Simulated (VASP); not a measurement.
A run of VASP 6.6.1:

Contents of INCAR:

```
PREC = Accurate ; ENCUT = 520
EDIFF = 1E-6 ; ISMEAR = -1
SIGMA = 0.1 ; LREAL = False
LASPH = True ; NELM = 100
ALGO = Fast ; ISIF = 2
LWAVE = False ; LCHARG = False
GGA = PS ; NBANDS = 37
```

The input KPOINTS:

```
regular mesh
0
Gamma
  3 3 3
```

File POSCAR:

```
Si3P8
1.0
    5.7140924500      0.0000000000      0.0000000000
    0.0000000000      5.7140924500      0.0000000000
    0.0000000000      0.0000000000      5.7140924500
P Si
8 3
Direct
    0.3812997460      0.3236029197      0.4127763106
    0.1170735346      0.5972582750      0.8903585380
    0.8846529951      0.1015513846      0.6351859078
    0.6102851906      0.8421111563      0.0632504642
    0.6129489557      0.6423394497      0.4230610585
    0.8880192339      0.3849895708      0.1027309245
    0.1089091584      0.8871008029      0.4182573210
    0.4008613826      0.1667522898      1.0274121484
    0.0106795612     -0.0045471788      0.0219334918
    0.4833906739      0.9624082999     -0.3575556430
    0.0028846226      0.4914134702      0.4956736393
```

Potentials or basis: VASP PAW PBE potentials, release 64 (P, Si).

Command:

```sh
$ cat potpaw_PBE.64/P/POTCAR potpaw_PBE.64/Si/POTCAR > POTCAR
$ mpirun -np 1 vasp_std > vasp.out
```

Hardware: 1 thread of Intel(R) Xeon(R) Platinum 8559C (Emerald Rapids) (shared host).

Estimate the wall time of this run.

Wall time 71 s on 1 thread of Intel(R) Xeon(R) Platinum 8559C (Emerald Rapids) (shared host), peak memory 0.27 GiB. Counts: scf iterations 14, k points 14.
